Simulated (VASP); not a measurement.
**TaCuN2 (strained measured structure): one PBE single-point calculation in two programs**

```
Ta Cu N
1.0
     1.66377    0.96058    5.61733
    -1.66377    0.96058    5.61733
     0.00000   -1.92116    5.61733
Ta Cu N
1 1 2
Direct
  0.50000 0.50000 0.50000
  0.00000 0.00000 0.00000
  0.10910 0.10910 0.10910
  0.89090 0.89090 0.89090
```

The two codes use different PAW datasets and cutoffs. VASP's cell holds 32 valence electrons and the unnamed code's 42. The unnamed code's stress includes a Pulay correction; VASP's doesn't.

Cutoffs: 520 eV in VASP, 420 eV in the unnamed code. k meshes: 10×10×10 and 10×10×10.

|  | VASP | unnamed code |
| --- | --- | --- |
| gap between bands v and c | 0.61 eV | 0.61 eV |
| least direct gap | 0.84 eV | 0.85 eV |
| pressure | -8.9 GPa | -9.3 GPa |
| largest force | 0.01 eV/Å | 0.03 eV/Å |

Band v is the last that the valence electrons fill when counted band by band, and c is the next. Levels in eV from the top of v, the unnamed code:

| point | v−1 | v | c | c+1 |
| --- | --- | --- | --- | --- |
| Γ | -1.18 | -1.18 | 0.93 | 0.93 |
| T | 0.00 | 0.00 | 0.85 | 0.85 |
| H_2 | -0.91 | -0.67 | 0.72 | 2.70 |
| H_0 | -0.91 | -0.67 | 0.72 | 2.70 |
| L | -0.77 | -0.41 | 0.61 | 2.04 |
| S_0 | -0.81 | -0.70 | 0.69 | 2.71 |
| S_2 | -0.81 | -0.70 | 0.69 | 2.71 |
| F | -1.52 | -0.91 | 1.36 | 2.06 |

VASP:

```tsv
point	v−1	v	c	c+1
Γ	-1.16	-1.16	0.92	0.92
T	0.00	0.00	0.84	0.84
H_2	-0.92	-0.68	0.71	2.70
H_0	-0.92	-0.68	0.71	2.70
L	-0.78	-0.42	0.61	2.03
S_0	-0.82	-0.71	0.68	2.71
S_2	-0.82	-0.71	0.68	2.71
F	-1.54	-0.93	1.35	2.06
```

Forces (eV/Å), VASP:

```json
{"atom": "Ta", "Fx": "0.000", "Fy": "0.000", "Fz": "0.000"}
{"atom": "Cu", "Fx": "0.000", "Fy": "0.000", "Fz": "0.000"}
{"atom": "N", "Fx": "0.000", "Fy": "0.000", "Fz": "-0.013"}
{"atom": "N", "Fx": "0.000", "Fy": "0.000", "Fz": "0.013"}
```

unnamed code:

| atom | Fx | Fy | Fz |
| --- | --- | --- | --- |
| Ta | 0.000 | 0.000 | 0.000 |
| Cu | 0.000 | 0.000 | 0.000 |
| N | 0.000 | 0.000 | -0.031 |
| N | 0.000 | 0.000 | 0.031 |

Timing: the PBE single point behind this (4 atoms in its input) took 7 min of wall time on one MPI rank of Intel Xeon Platinum 8488C. Command: `mpirun -np 1 vasp_std`. The host was shared, so the time is rough.
